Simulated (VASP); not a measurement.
# MnGe (P2_13) in VASP: single point with PBEsol

Aim: the single point of MnGe with PBEsol.

Everything below comes from runs of VASP 6.6.1. Logs are shortened: lines on timing, memory, paths and dates and some standing lists are left out, and cuts for length are marked.

## Step 1: The cell of the first run

It takes space group P2_13 (No. 198, cubic). Conventional cell: a = 4.787 Å, b = 4.787 Å, c = 4.787 Å, α = 90.00°, β = 90.00°, γ = 90.00°. Within 3.2 Å of Mn (site symmetry 3) lie 7 Ge at 2.44 to 2.68 Å and 6 Mn at 2.94 Å. Within 3.2 Å of Ge (site symmetry 3) lie 7 Mn at 2.44 to 2.68 Å and 6 Ge at 2.96 Å.

## Step 2: Single point, PBEsol, collinear spin, ferromagnetic start

Contents of INCAR:

```
  PREC = Accurate
  ENCUT = 520
  EDIFF = 1E-7
  ISMEAR = -1
  SIGMA = 0.1
  LREAL = F
  LASPH = T
  NELM = 150
  ALGO = Normal
  ISIF = 2
  LWAVE = F
  LCHARG = F
  ISPIN = 2
  MAGMOM = 4 4 4 4 0 0 0 0
  LORBIT = 11
  LMAXMIX = 4
  GGA = PS
  NBANDS = 68
```

Contents of KPOINTS:

```
regular mesh
0
Gamma
  6 6 6
```

Contents of POSCAR:

```
MnGe
1.0
    4.7871812833      0.0000000000      0.0000000000
    0.0000000000      4.7871812833      0.0000000000
    0.0000000000      0.0000000000      4.7871812833
Mn Ge
4 4
Direct
    0.6371118200      0.1371118200      0.3628881800
    0.1371118200      0.3628881800      0.6371118200
    0.3628881800      0.6371118200      0.1371118200
    0.8628881800      0.8628881800      0.8628881800
    0.3423633700      0.8423633700      0.6576366300
    0.8423633700      0.6576366300      0.3423633700
    0.6576366300      0.3423633700      0.8423633700
    0.1576366300      0.1576366300      0.1576366300
```

Potentials or basis: VASP PAW PBE potentials, release 64 (Mn_pv, Ge_d).

Command:

```
$ cat potpaw_PBE.64/Mn_pv/POTCAR potpaw_PBE.64/Ge_d/POTCAR > POTCAR
$ mpirun -np 1 vasp_std > vasp.out
```

OUTCAR:

```text
PREC = Accurate
   ENCUT = 520
   EDIFF = 1E-7
   ISMEAR = -1
   LREAL = F
   LASPH = T
   NELM = 150
   ISIF = 2
   ISPIN = 2
   LORBIT = 11
   GGA = PS

 ion  position               nearest neighbor table
   1  0.637  0.137  0.363-   5 2.44   6 2.50   7 2.50   8 2.50   8 2.68   6 2.68   7 2.68   4 2.94
                             4 2.94   3 2.94   3 2.94   2 2.94   2 2.94
   2  0.137  0.363  0.637-   6 2.44   5 2.50   7 2.50   8 2.50   7 2.68   8 2.68   5 2.68   4 2.94
                             3 2.94   4 2.94   3 2.94   1 2.94   1 2.94
   3  0.363  0.637  0.137-   7 2.44   6 2.50   5 2.50   8 2.50   8 2.68   5 2.68   6 2.68   2 2.94
                             2 2.94   1 2.94   1 2.94   4 2.94   4 2.94
   4  0.863  0.863  0.863-   8 2.44   6 2.50   7 2.50   5 2.50   6 2.68   7 2.68   5 2.68   1 2.94
                             2 2.94   2 2.94   1 2.94   3 2.94   3 2.94
   5  0.342  0.842  0.658-   1 2.44   2 2.50   3 2.50   4 2.50   4 2.68   2 2.68   3 2.68
   6  0.842  0.658  0.342-   2 2.44   1 2.50   3 2.50   4 2.50   3 2.68   4 2.68   1 2.68
   7  0.658  0.342  0.842-   3 2.44   2 2.50   1 2.50   4 2.50   4 2.68   1 2.68   2 2.68
   8  0.158  0.158  0.158-   4 2.44   2 2.50   3 2.50   1 2.50   2 2.68   3 2.68   1 2.68

  LATTYP: Found a simple cubic cell.
 ALAT       =     4.7871812833

  Lattice vectors:

 A1 = (   4.7871812833,   0.0000000000,   0.0000000000)
 A2 = (   0.0000000000,   4.7871812833,   0.0000000000)
 A3 = (   0.0000000000,   0.0000000000,   4.7871812833)

Analysis of symmetry for initial positions (statically):
=====================================================================
 Subroutine PRICEL returns:
 Original cell was already a primitive cell.

 Routine SETGRP: Setting up the symmetry group for a
 simple cubic supercell.

 Subroutine GETGRP returns: Found 12 space group operations
 (whereof  3 operations were pure point group operations)
 out of a pool of 48 trial point group operations.

The static configuration has the point symmetry C_3 .
 The point group associated with its full space group is T   .

Analysis of symmetry for dynamics (positions and initial velocities):
=====================================================================
 Subroutine PRICEL returns:
 Original cell was already a primitive cell.

 Routine SETGRP: Setting up the symmetry group for a
 simple cubic supercell.

 Subroutine GETGRP returns: Found 12 space group operations
 (whereof  3 operations were pure point group operations)
 out of a pool of 48 trial point group operations.

The dynamic configuration has the point symmetry C_3 .
 The point group associated with its full space group is T   .

Analysis of structural, dynamic, and magnetic symmetry:
=====================================================================
 Subroutine PRICEL returns:
 Original cell was already a primitive cell.

 Routine SETGRP: Setting up the symmetry group for a
 simple cubic supercell.

 Subroutine GETGRP returns: Found 12 space group operations
 (whereof  3 operations were pure point group operations)
 out of a pool of 48 trial point group operations.

The overall configuration has the point symmetry C_3 .
 The point group associated with its full space group is T   .

 Subroutine INISYM returns: Found 12 space group operations
 (whereof  3 operations are pure point group operations),
 and found     1 'primitive' translations

----------------------------------------------------------------------------------------

                                     Primitive cell

  volume of cell :     109.7083

  direct lattice vectors                    reciprocal lattice vectors
     4.787181283  0.000000000  0.000000000     0.208891191  0.000000000  0.000000000
     0.000000000  4.787181283  0.000000000     0.000000000  0.208891191  0.000000000
     0.000000000  0.000000000  4.787181283     0.000000000  0.000000000  0.208891191

  length of vectors
     4.787181283  4.787181283  4.787181283     0.208891191  0.208891191  0.208891191

  position of ions in fractional coordinates (direct lattice)
     0.637111820  0.137111820  0.362888180
     0.137111820  0.362888180  0.637111820
     0.362888180  0.637111820  0.137111820
     0.862888180  0.862888180  0.862888180
     0.342363370  0.842363370  0.657636630
     0.842363370  0.657636630  0.342363370
     0.657636630  0.342363370  0.842363370
     0.157636630  0.157636630  0.157636630

  ion indices of the primitive-cell ions
   primitive index   ion index
                 1           1
                 2           2
                 3           3
                 4           4
                 5           5
                 6           6
                 7           7
                 8           8

----------------------------------------------------------------------------------------

 KPOINTS: regular mesh

Automatic generation of k-mesh.
 Grid dimensions read from file:
 generate k-points for:    6    6    6

 Generating k-lattice:

  Cartesian coordinates                     Fractional coordinates (reciprocal lattice)
     0.034815199  0.000000000  0.000000000     0.166666667  0.000000000  0.000000000
     0.000000000  0.034815199  0.000000000     0.000000000  0.166666667  0.000000000
     0.000000000  0.000000000  0.034815199     0.000000000  0.000000000  0.166666667

  Length of vectors
     0.034815199  0.034815199  0.034815199

  Shift w.r.t. Gamma in fractional coordinates (k-lattice)
     0.000000000  0.000000000  0.000000000

 Subroutine IBZKPT returns following result:
 ===========================================

 Found     24 irreducible k-points:

 Following reciprocal coordinates:
            Coordinates               Weight
  0.000000  0.000000  0.000000      1.000000
  0.166667  0.000000  0.000000      6.000000
  0.333333  0.000000  0.000000      6.000000
  0.500000  0.000000  0.000000      3.000000
  0.166667  0.166667  0.000000     12.000000
  0.333333  0.166667  0.000000     12.000000
[... 16 lines left out ...]
  0.500000  0.500000  0.333333      6.000000
  0.500000  0.500000  0.500000      1.000000
   k-points           NKPTS =     24   k-points in BZ     NKDIM =     24   number of bands    NBANDS=     68
   number of dos      NEDOS =    301   number of ions     NIONS =      8
   total plane-waves  NPLWV =  46656
   dimension x,y,z NGX =    36 NGY =   36 NGZ =   36
   dimension x,y,z NGXF=    72 NGYF=   72 NGZF=   72
   ions per type =               4   4
   NGX,Y,Z   is equivalent  to a cutoff of  12.50, 12.50, 12.50 a.u.
   NGXF,Y,Z  is equivalent  to a cutoff of  25.00, 25.00, 25.00 a.u.
 SYSTEM =  unknown system
   PREC   = accura    normal or accurate (medium, high low for compatibility)
   ISTART =      0    job   : 0-new  1-cont  2-samecut
   ICHARG =      2    charge: 1-file 2-atom 10-const
   ISPIN  =      2    spin polarized calculation?
   LNONCOLLINEAR =      F non collinear calculations
   LSORBIT =      F    spin-orbit coupling
   LASPH  =      T    aspherical Exc in radial PAW
   ENCUT  =  520.0 eV  38.22 Ry    6.18 a.u.   8.90  8.90  8.90*2*pi/ulx,y,z
   NELM   =    150;   NELMIN=  2; NELMDL= -5     # of ELM steps
   EDIFF  = 0.1E-06   stopping-criterion for ELM
   LREAL  =      F    real-space projection
   EDIFFG = 0.1E-05   stopping-criterion for IOM
   NSW    =      0    number of steps for IOM
   IBRION =     -1    ionic relax: 0-MD 1-quasi-New 2-CG
   NFREE  =      0    steps in history (QN), initial steepest desc. (CG)
   ISIF   =      2    stress and relaxation
   ISYM   =      2    0-nonsym 1-usesym 2-fastsym
   POTIM  = 0.5000    time-step for ionic-motion
   TEBEG  =    0.0;   TEEND  =   0.0 temperature during run
   PSTRESS=    0.0 pullay stress
   NELECT =     108.0000    total number of electrons
   NUPDOWN=      -1.0000    fix difference up-down
   EMIN   =  10.00;   EMAX   =-10.00  energy-range for DOS
   EFERMI =   0.00;   METHOD = LEGACY
   ISMEAR =    -1;   SIGMA  =   0.10  broadening in eV -4-tet -1-fermi 0-gaus
   EFERMI_NEDOS =   21; number of points for ismear=-14 and -15
   IALGO  =     38    algorithm
   IMIX   =      4    mixing-type and parameters
     AMIX     =   0.40;   BMIX     =  1.00
     AMIX_MAG =   1.60;   BMIX_MAG =  1.00
  volume/ion in A,a.u.               =      13.71        92.54
  Fermi-wavevector in a.u.,A,eV,Ry     =   1.628557  3.077526 36.085329  2.652197
  Thomas-Fermi vector in A             =   2.721168
   LORBIT       =     11    0 simple, 1 ext, 2 COOP (PROOUT), +10 PAW based schemes
   GGA     = PS    functional components
   LHFCALC =     F    Hartree Fock is set to
   AEXX    =    0.0000 exact exchange contribution
   IVDW    =     0    specifies the selected vdW correction
   LEPSILON=     F    determine dielectric tensor
   LRPA    =     F    only Hartree local field effects (RPA)
 spin polarized calculation
  energy-cutoff  :      520.00
  volume of cell :      109.71
 maximum number of plane-waves:      3016
   NGX = 17   NGY = 17   NGZ = 17

 number of electron     108.0000000 magnetization      16.0000000

 number of electron     108.0000106 magnetization       7.8864464

 Free energy of the ion-electron system (eV)
  ---------------------------------------------------
  ext. energy  EPLUGINS =         0.00000000
  ---------------------------------------------------
  free energy    TOTEN  =       -59.83266511 eV

  energy without entropy =      -59.68404928  energy(sigma->0) =      -59.75835720

 E-fermi :   8.8425     XC(G=0): -12.9005

 val. band max:        8.8105663859   @ k =   0.3333   0.1667   0.1667
 cond. band min:       8.8479445691   @ k =   0.5000   0.5000   0.0000
 fundamental gap:      0.0373781832
 Fermi energy:         8.8424743746

 spin component 1

 k-point     1 :       0.0000    0.0000    0.0000
  band No.  band energies     occupation
      1     -39.9016      1.00000
      2     -39.9016      1.00000
      3     -39.9016      1.00000
      4     -39.8578      1.00000
      5     -39.8553      1.00000
      6     -39.8553      1.00000
[... 58 lines left out ...]
     65      12.2546      0.00000
     66      12.2546      0.00000

 k-point     2 :       0.1667    0.0000    0.0000
  band No.  band energies     occupation
      1     -39.9068      1.00000
      2     -39.9027      1.00000
      3     -39.8939      1.00000
      4     -39.8629      1.00000
      5     -39.8606      1.00000
      6     -39.8571      1.00000
[... 1576 lines left out ...]
     65      14.0173      0.00000
     66      14.0173      0.00000
 Fermi energy:         8.8424743746

 spin component 2

 k-point     1 :       0.0000    0.0000    0.0000
  band No.  band energies     occupation
      1     -37.6671      1.00000
      2     -37.6671      1.00000
      3     -37.6671      1.00000
      4     -37.6181      1.00000
      5     -37.6024      1.00000
      6     -37.6024      1.00000
[... 58 lines left out ...]
     65      13.2526      0.00000
     66      13.2526      0.00000

 k-point     2 :       0.1667    0.0000    0.0000
  band No.  band energies     occupation
      1     -37.6729      1.00000
      2     -37.6683      1.00000
      3     -37.6585      1.00000
      4     -37.6206      1.00000
      5     -37.6110      1.00000
      6     -37.6051      1.00000
[... 1576 lines left out ...]
     65      14.4247      0.00000
     66      14.4247      0.00000
 [bands above 66 left out]

------------------------ aborting loop because EDIFF is reached ----------------------------------------

  FORCE on cell =-STRESS in cart. coord.  units (eV):
  Direction    XX          YY          ZZ          XY          YZ          ZX
  --------------------------------------------------------------------------------------
  -------------------------------------------------------------------------------------
  Total       -6.3788150     -6.3788150     -6.3788150     -0.0000000      0.0000000      0.0000000
  in kB      -93.1560292    -93.1560292    -93.1560292     -0.0000000      0.0000000      0.0000000
  external PRESSURE =     -93.1560292 kB  Pullay stress =       0.0000000 kB

 VOLUME and BASIS-vectors are now :
 -----------------------------------------------------------------------------
  energy-cutoff  :      520.00
  volume of cell :      109.71
      direct lattice vectors                 reciprocal lattice vectors
     4.787181283  0.000000000  0.000000000     0.208891191  0.000000000  0.000000000
     0.000000000  4.787181283  0.000000000     0.000000000  0.208891191  0.000000000
     0.000000000  0.000000000  4.787181283     0.000000000  0.000000000  0.208891191

 POSITION                                       TOTAL-FORCE (eV/Angst)
 -----------------------------------------------------------------------------------
      3.04997      0.65638      1.73721        -0.085049     -0.085049      0.085049
      0.65638      1.73721      3.04997        -0.085049      0.085049     -0.085049
      1.73721      3.04997      0.65638         0.085049     -0.085049     -0.085049
      4.13080      4.13080      4.13080         0.085049      0.085049      0.085049
      1.63896      4.03255      3.14823         0.014646      0.014646     -0.014646
      4.03255      3.14823      1.63896         0.014646     -0.014646      0.014646
      3.14823      1.63896      4.03255        -0.014646      0.014646      0.014646
      0.75464      0.75464      0.75464        -0.014646     -0.014646     -0.014646
 -----------------------------------------------------------------------------------
    total drift:                               -0.000001      0.000001      0.000000

  FREE ENERGIE OF THE ION-ELECTRON SYSTEM (eV)
  ---------------------------------------------------
  free  energy   TOTEN  =       -59.8326651105 eV

  energy  without entropy=      -59.6840492815  energy(sigma->0) =      -59.75835720

 total charge

# of ion       s       p       d       tot
------------------------------------------
    1        0.283   6.285   5.182  11.750
    2        0.283   6.285   5.182  11.750
    3        0.283   6.285   5.182  11.750
    4        0.283   6.285   5.182  11.750
    5        1.121   1.227  10.088  12.436
    6        1.121   1.227  10.088  12.436
    7        1.121   1.227  10.088  12.436
    8        1.121   1.227  10.088  12.436
--------------------------------------------------
tot          5.616  30.048  61.080  96.744

 magnetization (x)

# of ion       s       p       d       tot
------------------------------------------
    1        0.001   0.001   2.125   2.127
    2        0.001   0.001   2.125   2.127
    3        0.001   0.001   2.125   2.127
    4        0.001   0.001   2.125   2.127
    5       -0.026  -0.111   0.005  -0.132
    6       -0.026  -0.111   0.005  -0.132
    7       -0.026  -0.111   0.005  -0.132
    8       -0.026  -0.111   0.005  -0.132
--------------------------------------------------
tot         -0.100  -0.438   8.519   7.982
```

It took 4.8 min on 1 thread of Intel Xeon Platinum 8259CL at 2.50GHz (Skylake/Cascade Lake), shared host; peak memory 0.39 GiB.

What came out:

- Free energy: -59.8327 eV
- Pressure: -9.3 GPa
- Largest force: 0.147 eV/Å
- Net moment: 7.89 μB per cell
- Site moments: Mn +2.13; Ge -0.13 μB
- Valence electrons inside the program's atomic spheres: Mn 11.75; Ge 12.44

Forces on the atoms (eV/Å):
```
Mn  -0.085 -0.085  0.085
Mn  -0.085  0.085 -0.085
Mn   0.085 -0.085 -0.085
Mn   0.085  0.085  0.085
Ge   0.015  0.015 -0.015
Ge   0.015 -0.015  0.015
Ge  -0.015  0.015  0.015
Ge  -0.015 -0.015 -0.015
```

Caveat: the cell stands under tension; the PAW data sets were made with another functional, which shifts forces and pressure a little.
